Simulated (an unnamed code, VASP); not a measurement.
## Cross-check of Ta2O5 between VASP and the unnamed code

Wanted: the spread between two codes on one cell, functional and k mesh. The cell is taken from a series of runs on this material, whose earlier steps may have relaxed, scaled, displaced or heated it; both programs get it as it stands.

Calculated with the unnamed code; plane waves, with VASP 6.6.1 beside it; HSE06.

**1. Starting point**

Symmetry: Pmmm, No. 47, orthorhombic system. Conventional cell: a = 3.677 Å, b = 3.897 Å, c = 6.217 Å, α = 90.00°, β = 90.00°, γ = 90.00°. Ta has 6 O at 1.95 to 2.16 Å nearest. Nearest to Ta lie 6 O at 1.84 to 1.98 Å. O has 3 Ta at 1.98 to 2.16 Å nearest. Nearest to O lie 2 Ta at 1.95 Å. O has 2 Ta at 1.84 Å nearest. Nearest to O lie 2 Ta at 1.95 Å. Farther neighbours and most contacts between anions are not listed.

As a file:

```cif
data_structure
_symmetry_space_group_name_H-M 'P 1'
_symmetry_Int_Tables_number 1
_cell_length_a 3.6770
_cell_length_b 3.8970
_cell_length_c 6.2170
_cell_angle_alpha 90.000
_cell_angle_beta 90.000
_cell_angle_gamma 90.000
_cell_volume 89.09
loop_
_atom_site_label
_atom_site_type_symbol
_atom_site_fract_x
_atom_site_fract_y
_atom_site_fract_z
_atom_site_occupancy
Ta1 Ta 0.50000 0.00000 0.50000 1
Ta2 Ta 0.00000 0.00000 0.00000 1
O3 O 0.00000 0.00000 0.31900 1
O4 O 0.00000 0.00000 0.68100 1
O5 O 0.50000 0.50000 0.50000 1
O6 O 0.50000 0.00000 0.00000 1
O7 O 0.00000 0.50000 0.00000 1
```

**2. VASP: single point, HSE06**

A single point takes one fixed geometry, so differences don't come from the geometry; what else differs is listed under the comparison.

Lines of VASP's logs that name or quote its potential files are left out.

The run reads the wave functions of an earlier VASP run, which isn't shown here.

The input, INCAR:

```
SYSTEM = Ta2O5
PREC = Accurate
ENCUT = 520
EDIFF = 1E-06
NELM = 100
ISMEAR = 0
SIGMA = 0.01
LREAL = .FALSE.
ALGO = Normal
LHFCALC = .TRUE.
AEXX = 0.25
GGA = PE
HFSCREEN = 0.208
LASPH = .TRUE.
NBANDS = 33
PRECFOCK = Fast
LORBIT = 11
LWAVE = .FALSE.
LCHARG = .FALSE.
KPAR = 4
NCORE = 2
ISIF = 2
```

The input, POSCAR:

```
Ta2O5
1.0
    3.6770000000      0.0000000000      0.0000000000
    0.0000000000      3.8970000000      0.0000000000
    0.0000000000      0.0000000000      6.2170000000
Ta O
2 5
Direct
    0.5000000000      0.0000000000      0.5000000000
    0.0000000000      0.0000000000      0.0000000000
    0.0000000000      0.0000000000      0.3190000000
    0.0000000000      0.0000000000      0.6810000000
    0.5000000000      0.5000000000      0.5000000000
    0.5000000000      0.0000000000      0.0000000000
    0.0000000000      0.5000000000      0.0000000000
```

The input, KPOINTS:

```
Automatic mesh
0
Gamma
4 4 2
0 0 0
```

The projector-augmented-wave data sets are Ta_pv and O (PBE family, release 64).

The run is started by

```sh
$ mpirun -np 8 vasp_std
```

Numbers of over 12 decimals in the logs are rounded to 6 here.

Log:

```text
[banner, memory and clock lines left out]
running    8 mpi-ranks, on    1 nodes
 distrk:  each k-point on    2 cores,    4 groups
 distr:  one band on    2 cores,    1 groups

 POSCAR found type information on POSCAR TaO
 POSCAR found :  2 types and       7 ions
 LDA part: xc-table for (Slater+PW92), standard interpolation
 found WAVECAR, reading the header
 POSCAR, INCAR and KPOINTS ok, starting setup
 FFT: planning ... GRIDC
 FFT: planning ... GRID_SOFT
 FFT: planning ... GRID
 reading WAVECAR
 the WAVECAR file was read successfully
 initial charge from wavefunction
 entering main loop
       N       E                     dE             d eps       ncg     rms          rms(c)
DAV:   1    -0.801168208727E+02   -0.80117E+02   -0.16379E+00  1234   0.950E+00    0.374E+00
DAV:   2    -0.800484392771E+02    0.68382E-01   -0.23600E-01  1300   0.392E+00    0.184E+00
DAV:   3    -0.800424508670E+02    0.59884E-02   -0.46340E-02  1357   0.145E+00    0.874E-01
DAV:   4    -0.800394143520E+02    0.30365E-02   -0.92326E-03  1329   0.615E-01    0.435E-01
DAV:   5    -0.800389298874E+02    0.48446E-03   -0.31553E-03  1308   0.312E-01    0.225E-01
DAV:   6    -0.800388239382E+02    0.10595E-03   -0.19627E-04  1377   0.107E-01    0.120E-01
DAV:   7    -0.800387950588E+02    0.28879E-04   -0.61879E-05  1378   0.544E-02    0.660E-02
DAV:   8    -0.800387910762E+02    0.39825E-05   -0.12766E-05  1371   0.275E-02    0.383E-02
DAV:   9    -0.800387906752E+02    0.40104E-06   -0.47784E-06  1207   0.165E-02
   1 F= -.80038791E+02 E0= -.80038791E+02  d E =-.158672E-45
```

OUTCAR, selected parts (step 2):

```text
ion  position               nearest neighbor table
   1  0.500  0.000  0.500-   5 1.95   5 1.95   3 2.16   4 2.16   3 2.16   4 2.16
   2  0.000  0.000  0.000-   6 1.84   6 1.84   7 1.95   7 1.95   3 1.98   4 1.98
   3  0.000  0.000  0.319-   2 1.98   1 2.16   1 2.16
   4  0.000  0.000  0.681-   2 1.98   1 2.16   1 2.16
   5  0.500  0.500  0.500-   1 1.95   1 1.95
   6  0.500  0.000  0.000-   2 1.84   2 1.84
   7  0.000  0.500  0.000-   2 1.95   2 1.95

  LATTYP: Found a simple orthorhombic cell.
 ALAT       =     3.6770000000
 B/A-ratio  =     1.0598313843
 C/A-ratio  =     1.6907805276

 Subroutine GETGRP returns: Found  8 space group operations
 (whereof  8 operations were pure point group operations)

The static configuration has the point symmetry D_2h.

 Found     18 irreducible k-points:

   k-points           NKPTS =     18   k-points in BZ     NKDIM =     32   number of bands    NBANDS=     33

   dimension x,y,z NGX =    28 NGY =   30 NGZ =   48
   dimension x,y,z NGXF=    56 NGYF=   60 NGZF=   96

   ENCUT  =  520.0 eV  38.22 Ry    6.18 a.u.   6.84  7.25 11.56*2*pi/ulx,y,z

   NELECT =      52.0000    total number of electrons

 k-points in reciprocal lattice and weights: Automatic mesh
   0.00000000  0.00000000  0.00000000       0.031
   0.25000000  0.00000000  0.00000000       0.062
   0.50000000  0.00000000  0.00000000       0.031
   0.00000000  0.25000000  0.00000000       0.062
   0.25000000  0.25000000  0.00000000       0.125
   0.50000000  0.25000000  0.00000000       0.062
   0.00000000  0.50000000  0.00000000       0.031
   0.25000000  0.50000000  0.00000000       0.062
   0.50000000  0.50000000  0.00000000       0.031
[...]
0.25000000  0.50000000  0.50000000       0.062
   0.50000000  0.50000000  0.50000000       0.031

  exchange ACFDT corr.  =         0.00000000  see jH, gK, PRB 81, 115126

 average (electrostatic) potential at core
       1 -38.5666       2 -35.3696       3 -66.4289       4 -66.4289       5 -66.7502
       6 -65.9791       7 -64.4715

 E-fermi :   1.7552

 k-point     1 :       0.0000    0.0000    0.0000
  band No.  band energies     occupation
    ...
     22      -0.5347      2.00000
     23      -0.0232      2.00000
     24       0.7445      2.00000
     25       0.7481      2.00000
     26       0.9648      2.00000
     27       3.2533      0.00000
     28       3.5554      0.00000
     29       3.9155      0.00000
     30       5.1810      0.00000
     31       5.3676      0.00000
    ...

 k-point     2 :       0.2500    0.0000    0.0000
  band No.  band energies     occupation
    ...
     22      -1.3591      2.00000
     23      -0.5883      2.00000
     24       0.3915      2.00000
     25       0.4324      2.00000
     26       0.6927      2.00000
     27       3.4514      0.00000
     28       3.6097      0.00000
     29       4.4450      0.00000
     30       6.7401      0.00000
     31       6.9185      0.00000
    ...

 k-point     3 :       0.5000    0.0000    0.0000
  band No.  band energies     occupation
    ...
     22      -1.0635      2.00000
     23      -0.5224      2.00000
     24       0.0245      2.00000
     25       0.3129      2.00000
     26       0.5005      2.00000
     27       2.9273      0.00000
     28       3.2505      0.00000
     29       5.2070      0.00000
     30       6.1763      0.00000
     31       6.7682      0.00000
    ...

  Total        0.7944309     -5.0342296      7.5586392      0.0000000      0.0000000      0.0000000
  in kB       14.2876836    -90.5396270    135.9406345      0.0000000      0.0000000      0.0000000
  external PRESSURE =      19.8962304 kB  Pullay stress =       0.0000000 kB

  energy-cutoff  :      520.00
  volume of cell :       89.09
      direct lattice vectors                 reciprocal lattice vectors
     3.677000000  0.000000000  0.000000000     0.271960838  0.000000000  0.000000000
     0.000000000  3.897000000  0.000000000     0.000000000  0.256607647  0.000000000
     0.000000000  0.000000000  6.217000000     0.000000000  0.000000000  0.160849284

 POSITION                                       TOTAL-FORCE (eV/Angst)
 -----------------------------------------------------------------------------------
      1.83850      0.00000      3.10850         0.000000      0.000000      0.000000
      0.00000      0.00000      0.00000         0.000000      0.000000      0.000000
      0.00000      0.00000      1.98322        -0.000000      0.000000      0.873979
      0.00000      0.00000      4.23378         0.000000      0.000000     -0.873979
      1.83850      1.94850      3.10850         0.000000      0.000000      0.000000
      1.83850      0.00000      0.00000         0.000000      0.000000      0.000000
      0.00000      1.94850      0.00000         0.000000      0.000000      0.000000
 -----------------------------------------------------------------------------------
    total drift:                                0.000000     -0.000000      0.000002

  FREE ENERGIE OF THE ION-ELECTRON SYSTEM (eV)
  ---------------------------------------------------
  free  energy   TOTEN  =       -80.0387906752 eV

  energy  without entropy=      -80.0387906752  energy(sigma->0) =      -80.03879068

 total charge
# of ion       s       p       d       tot
------------------------------------------
    1        0.299   6.281   1.750   8.331
    2        0.399   6.485   2.113   8.998
    3        1.566   3.555   0.000   5.121
    4        1.566   3.555   0.000   5.121
    5        1.575   3.523   0.000   5.098
    6        1.593   3.650   0.000   5.243
    7        1.572   3.563   0.000   5.135
--------------------------------------------------
tot          8.571  30.612   3.863  43.046

[... 3 further parts left out ...]
```

The k-mesh is coarse for exact exchange; levels may shift by about 0.1 eV on a finer one.

[end of part 1 of 2]

[Lines on the potential files, build, host, timing and source positions are cut from VASP's logs without a mark.]

[Logs are printed without paths, hosts, clocks, repeated set-up lines and the standing remarks that a program may print on its own settings, such as how far it seeks lower states.]

[Hosts, paths, dates, database ids (printed as entryN), source tags and the programs' standing remarks are cut or masked in the printed files.]

[VASP runs that did not converge can be left out without a line of their own.]
